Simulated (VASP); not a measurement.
# Ca3SbAs (Pm) in VASP: relaxation of the atoms with PBEsol

Aim: the relaxation of the atoms of Ca3SbAs with PBEsol.

Program: VASP 6.6.1. These are calculated values, not measurements. Logs are shortened: lines on timing, memory, paths and dates and some standing lists are left out, and cuts for length are marked.

### Step 1. The cell of the first run

Symmetry: Pm, No. 6, monoclinic system. Conventional cell: a = 5.490 Å, b = 5.490 Å, c = 5.490 Å, α = 90.00°, β = 90.00°, γ = 90.00°. Within 3.6 Å of Ca (site symmetry m) lie 2 As at 2.72 to 2.78 Å. Ca (site symmetry m) has 2 As at 2.75 Å within 3.6 Å. Ca (site symmetry m) has 2 As at 2.75 Å within 3.6 Å. Within 5.1 Å of Sb (site symmetry m) lie 12 Ca at 3.86 to 3.90 Å and 8 As at 4.75 Å. Within 3.6 Å of As (site symmetry m) lie 6 Ca at 2.72 to 2.78 Å.

### Step 2. Relaxation of the atoms, PBEsol

Input file INCAR:

```
PREC = Accurate
ENCUT = 450
EDIFF = 1E-7
ISMEAR = 0
SIGMA = 0.01
LREAL = F
LASPH = T
NELM = 120
ALGO = Normal
ISIF = 2
LWAVE = F
LCHARG = F
GGA = PS
IBRION = 2
NSW = 80
EDIFFG = -0.05
GGA_COMPAT = F
NELMIN = 4
```

Input file KPOINTS:

```
regular mesh
0
Gamma
  3 3 3
```

Input file POSCAR:

```
Ca3SbAs
1.0
    5.4900000000      0.0000000000      0.0000000000
    0.0000000000      5.4900000000      0.0000000000
    0.0000000000      0.0000000000      5.4900000000
Ca Sb As
3 1 1
Direct
    0.0054640000      0.5054640000      0.5000000000
    0.5000000000      0.0000000000      0.5000000000
    0.5000000000      0.5000000000      0.0000000000
    0.0000000000      0.0000000000      0.0000000000
    0.5000000000      0.5000000000      0.5000000000
```

Potentials or basis: VASP PAW PBE potentials, release 64 (Ca_sv, Sb_d_GW, As_d).

Command:

```
> cat potpaw_PBE.64/Ca_sv/POTCAR potpaw_PBE.64/Sb_d_GW/POTCAR potpaw_PBE.64/As_d/POTCAR > POTCAR
> mpirun -np 1 vasp_std > vasp.out
```

OUTCAR:

```text
PREC = Accurate
   ENCUT = 450
   EDIFF = 1E-7
   ISMEAR = 0
   LREAL = F
   LASPH = T
   NELM = 120
   ISIF = 2
   GGA = PS
   IBRION = 2
   NSW = 80
   EDIFFG = -0.05
   NELMIN = 4

 ion  position               nearest neighbor table
   1  0.005  0.505  0.500-   5 2.72   5 2.78
   2  0.500  0.000  0.500-   5 2.75   5 2.75
   3  0.500  0.500  0.000-   5 2.75   5 2.75
   4  0.000  0.000  0.000-
   5  0.500  0.500  0.500-   1 2.72   2 2.75   3 2.75   3 2.75   2 2.75   1 2.78

  LATTYP: Found a simple cubic cell.
 ALAT       =     5.4900000000

  Lattice vectors:

 A1 = (   5.4900000000,   0.0000000000,   0.0000000000)
 A2 = (   0.0000000000,   5.4900000000,   0.0000000000)
 A3 = (   0.0000000000,   0.0000000000,   5.4900000000)

Analysis of symmetry for initial positions (statically):
=====================================================================
 Subroutine PRICEL returns:
 Original cell was already a primitive cell.

 Routine SETGRP: Setting up the symmetry group for a
 simple cubic supercell.

 Subroutine GETGRP returns: Found  2 space group operations
 (whereof  2 operations were pure point group operations)
 out of a pool of 48 trial point group operations.

The static configuration has the point symmetry C_1h.

Analysis of symmetry for dynamics (positions and initial velocities):
=====================================================================
 Subroutine PRICEL returns:
 Original cell was already a primitive cell.

 Routine SETGRP: Setting up the symmetry group for a
 simple cubic supercell.

 Subroutine GETGRP returns: Found  2 space group operations
 (whereof  2 operations were pure point group operations)
 out of a pool of 48 trial point group operations.

The dynamic configuration has the point symmetry C_1h.

 Subroutine INISYM returns: Found  2 space group operations
 (whereof  2 operations are pure point group operations),
 and found     1 'primitive' translations

----------------------------------------------------------------------------------------

                                     Primitive cell

  volume of cell :     165.4691

  direct lattice vectors                    reciprocal lattice vectors
     5.490000000  0.000000000  0.000000000     0.182149362  0.000000000  0.000000000
     0.000000000  5.490000000  0.000000000     0.000000000  0.182149362  0.000000000
     0.000000000  0.000000000  5.490000000     0.000000000  0.000000000  0.182149362

  length of vectors
     5.490000000  5.490000000  5.490000000     0.182149362  0.182149362  0.182149362

  position of ions in fractional coordinates (direct lattice)
     0.005464000  0.505464000  0.500000000
     0.500000000  0.000000000  0.500000000
     0.500000000  0.500000000  0.000000000
     0.000000000  0.000000000  0.000000000
     0.500000000  0.500000000  0.500000000

  ion indices of the primitive-cell ions
   primitive index   ion index
                 1           1
                 2           2
                 3           3
                 4           4
                 5           5

----------------------------------------------------------------------------------------

 KPOINTS: regular mesh

Automatic generation of k-mesh.
 Grid dimensions read from file:
 generate k-points for:    3    3    3

 Generating k-lattice:

  Cartesian coordinates                     Fractional coordinates (reciprocal lattice)
     0.060716454  0.000000000  0.000000000     0.333333333  0.000000000  0.000000000
     0.000000000  0.060716454  0.000000000     0.000000000  0.333333333  0.000000000
     0.000000000  0.000000000  0.060716454     0.000000000  0.000000000  0.333333333

  Length of vectors
     0.060716454  0.060716454  0.060716454

  Shift w.r.t. Gamma in fractional coordinates (k-lattice)
     0.000000000  0.000000000  0.000000000

 Subroutine IBZKPT returns following result:
 ===========================================

 Found     10 irreducible k-points:

 Following reciprocal coordinates:
            Coordinates               Weight
  0.000000  0.000000  0.000000      1.000000
  0.333333  0.000000  0.000000      2.000000
  0.000000  0.333333  0.000000      2.000000
  0.000000  0.000000  0.333333      2.000000
  0.333333  0.333333  0.000000      2.000000
  0.000000  0.333333  0.333333      4.000000
  0.333333  0.000000  0.333333      4.000000
 -0.333333  0.333333  0.000000      2.000000
  0.333333  0.333333  0.333333      4.000000
 -0.333333  0.333333  0.333333      4.000000
   k-points           NKPTS =     10   k-points in BZ     NKDIM =     10   number of bands    NBANDS=     36
   number of dos      NEDOS =    301   number of ions     NIONS =      5
   total plane-waves  NPLWV =  64000
   dimension x,y,z NGX =    40 NGY =   40 NGZ =   40
   dimension x,y,z NGXF=    80 NGYF=   80 NGZF=   80
   ions per type =               3   1   1
   NGX,Y,Z   is equivalent  to a cutoff of  12.11, 12.11, 12.11 a.u.
   NGXF,Y,Z  is equivalent  to a cutoff of  24.23, 24.23, 24.23 a.u.
 SYSTEM =  unknown system
   PREC   = accura    normal or accurate (medium, high low for compatibility)
   ISTART =      0    job   : 0-new  1-cont  2-samecut
   ICHARG =      2    charge: 1-file 2-atom 10-const
   ISPIN  =      1    spin polarized calculation?
   LNONCOLLINEAR =      F non collinear calculations
   LSORBIT =      F    spin-orbit coupling
   LASPH  =      T    aspherical Exc in radial PAW
   ENCUT  =  450.0 eV  33.07 Ry    5.75 a.u.   9.50  9.50  9.50*2*pi/ulx,y,z
   NELM   =    120;   NELMIN=  4; NELMDL= -5     # of ELM steps
   EDIFF  = 0.1E-06   stopping-criterion for ELM
   LREAL  =      F    real-space projection
   EDIFFG = -.5E-01   stopping-criterion for IOM
   NSW    =     80    number of steps for IOM
   IBRION =      2    ionic relax: 0-MD 1-quasi-New 2-CG
   NFREE  =      1    steps in history (QN), initial steepest desc. (CG)
   ISIF   =      2    stress and relaxation
   ISYM   =      2    0-nonsym 1-usesym 2-fastsym
   POTIM  = 0.5000    time-step for ionic-motion
   TEBEG  =    0.0;   TEEND  =   0.0 temperature during run
   PSTRESS=    0.0 pullay stress
   NELECT =      60.0000    total number of electrons
   NUPDOWN=      -1.0000    fix difference up-down
   EMIN   =  10.00;   EMAX   =-10.00  energy-range for DOS
   EFERMI =   0.00;   METHOD = LEGACY
   ISMEAR =     0;   SIGMA  =   0.01  broadening in eV -4-tet -1-fermi 0-gaus
   EFERMI_NEDOS =   21; number of points for ismear=-14 and -15
   IALGO  =     38    algorithm
   IMIX   =      4    mixing-type and parameters
     AMIX     =   0.40;   BMIX     =  1.00
     AMIX_MAG =   1.60;   BMIX_MAG =  1.00
  volume/ion in A,a.u.               =      33.09       223.33
  Fermi-wavevector in a.u.,A,eV,Ry     =   1.167400  2.206066 18.542319  1.362822
  Thomas-Fermi vector in A             =   2.303900
   LORBIT       =      0    0 simple, 1 ext, 2 COOP (PROOUT), +10 PAW based schemes
   GGA     = PS    functional components
   LHFCALC =     F    Hartree Fock is set to
   AEXX    =    0.0000 exact exchange contribution
   IVDW    =     0    specifies the selected vdW correction
   LEPSILON=     F    determine dielectric tensor
   LRPA    =     F    only Hartree local field effects (RPA)
 conjugate gradient relaxation of ions
 non-spin polarized calculation
 Gauss-broadening in eV      SIGMA  =   0.01
  energy-cutoff  :      450.00
  volume of cell :      165.47
 maximum number of plane-waves:      3695
 NGX is ok and might be reduce to    40
   NGX = 19   NGY = 19   NGZ = 19

--------------------------------------- Ionic step        1  -------------------------------------------

 number of electron      60.0000018 magnetization

 Free energy of the ion-electron system (eV)
  ---------------------------------------------------
  ext. energy  EPLUGINS =         0.00000000
  ---------------------------------------------------
  free energy    TOTEN  =       -20.59439942 eV

  energy without entropy =      -20.59439942  energy(sigma->0) =      -20.59439942

------------------------ aborting loop because EDIFF is reached ----------------------------------------

  FORCE on cell =-STRESS in cart. coord.  units (eV):
  Direction    XX          YY          ZZ          XY          YZ          ZX
  --------------------------------------------------------------------------------------
  -------------------------------------------------------------------------------------
  Total       -1.3131078     -1.3351735     -1.3397507     -0.0015040      0.0000000      0.0000000
  in kB      -12.7143430    -12.9279969    -12.9723169     -0.0145630      0.0000000      0.0000000
  external PRESSURE =     -12.8715523 kB  Pullay stress =       0.0000000 kB

 VOLUME and BASIS-vectors are now :
 -----------------------------------------------------------------------------
  energy-cutoff  :      450.00
  volume of cell :      165.47
      direct lattice vectors                 reciprocal lattice vectors
     5.490000000  0.000000000  0.000000000     0.182149362  0.000000000  0.000000000
     0.000000000  5.490000000  0.000000000     0.000000000  0.182149362  0.000000000
     0.000000000  0.000000000  5.490000000     0.000000000  0.000000000  0.182149362
[... 40 lines left out ...]
 POSITION                                       TOTAL-FORCE (eV/Angst)
 -----------------------------------------------------------------------------------
      0.01628      2.77519      2.74500        -0.073912      0.006382      0.000000
      2.74632      0.00133      2.74500         0.011918      0.011730      0.000000
      2.74632      2.74511      0.00000         0.011926      0.004663      0.000000
      0.00045      5.48879      0.00000         0.012658     -0.025879      0.000000
      2.75562      2.74457      2.74500         0.037409      0.003104      0.000000
 -----------------------------------------------------------------------------------
    total drift:                               -0.001150     -0.000181      0.000009

  FREE ENERGIE OF THE ION-ELECTRON SYSTEM (eV)
  ---------------------------------------------------
  free  energy   TOTEN  =       -20.5983345379 eV

  energy  without entropy=      -20.5983345379  energy(sigma->0) =      -20.59833454

--------------------------------------- Ionic step        3  -------------------------------------------

 number of electron      60.0000020 magnetization

 Free energy of the ion-electron system (eV)
  ---------------------------------------------------
  ext. energy  EPLUGINS =         0.00000000
  ---------------------------------------------------
  free energy    TOTEN  =       -20.59856219 eV

  energy without entropy =      -20.59856219  energy(sigma->0) =      -20.59856219

 E-fermi :   2.5956     XC(G=0):  -8.6997

 val. band max:        2.4381916206   @ k =   0.0000   0.0000   0.0000
 cond. band min:       2.7523190500   @ k =   0.0000   0.0000   0.0000
 fundamental gap:      0.3141274293
 Fermi energy:         2.5955719409

 k-point     1 :       0.0000    0.0000    0.0000
  band No.  band energies     occupation
      1     -38.7796      2.00000
      2     -38.7627      2.00000
      3     -38.7623      2.00000
      4     -31.9445      2.00000
      5     -31.9445      2.00000
      6     -31.9278      2.00000
[... 401 lines left out ...]
 POSITION                                       TOTAL-FORCE (eV/Angst)
 -----------------------------------------------------------------------------------
      0.01209      2.77525      2.74500        -0.009437      0.007008      0.000000
      2.74673      0.00174      2.74500         0.007017      0.006805      0.000000
      2.74673      2.74514      0.00000         0.007013      0.005324      0.000000
      0.00059      5.48842      0.00000         0.013796     -0.025844      0.000000
      2.75887      2.74444      2.74500        -0.018388      0.006707      0.000000
 -----------------------------------------------------------------------------------
    total drift:                               -0.000982      0.000078      0.000010

  FREE ENERGIE OF THE ION-ELECTRON SYSTEM (eV)
  ---------------------------------------------------
  free  energy   TOTEN  =       -20.5985621894 eV

  energy  without entropy=      -20.5985621894  energy(sigma->0) =      -20.59856219

 reached required accuracy - stopping structural energy minimisation
```

It took 60 s on 1 thread of Intel Xeon 6975P-C (Granite Rapids), shared host; peak memory 0.28 GiB.

What came out:

```yaml
Free_energy: -20.5986 eV
Energy_gained_by_relaxing: 0.8 meV/atom
Ionic_steps: 3
Pressure_after_relaxing: -1.3 GPa
Largest_force_after_relaxing: 0.029 eV/Å
Band_gap_on_the_k_mesh: 0.31 eV
```

Forces on the atoms (eV/Å):
```
Ca  -0.009  0.007  0.000
Ca   0.007  0.007  0.000
Ca   0.007  0.005  0.000
Sb   0.014 -0.026  0.000
As  -0.018  0.007  0.000
```

Step by step:
| step | energy change (eV) | largest force (eV/Å) | pressure (GPa) |
| --- | --- | --- | --- |
| 1 | 0.0000 | 0.2844 | -1.29 |
| 2 | -0.0039 | 0.0742 | -1.30 |
| 3 | -0.0042 | 0.0293 | -1.30 |

Final structure:
```
Ca Sb As
1.0
     5.49000    0.00000    0.00000
     0.00000    5.49000    0.00000
     0.00000    0.00000    5.49000
Ca Sb As
3 1 1
Direct
  0.00220 0.50551 0.50000
  0.50031 0.00032 0.50000
  0.50031 0.50003 0.00000
  0.00011 0.99971 0.00000
  0.50253 0.49990 0.50000
```

Levels at points of the mesh, in eV from the valence-band top:
```csv
k point,band 27,band 28,band 29,band 30,band 31,band 32,band 33,band 34
"(0.00, 0.00, 0.00)",-1.87,0.00,0.00,0.00,0.31,0.59,0.59,1.00
```

Caveat: semilocal functionals underestimate gaps, and a narrow one can read as zero; the PAW data sets were made with another functional, which shifts forces and pressure a little; spin-orbit coupling is left out, which moves the levels of the heavy elements; the relaxation stopped at a loose force limit of 0.05 eV/Å, so its end isn't a converged minimum.
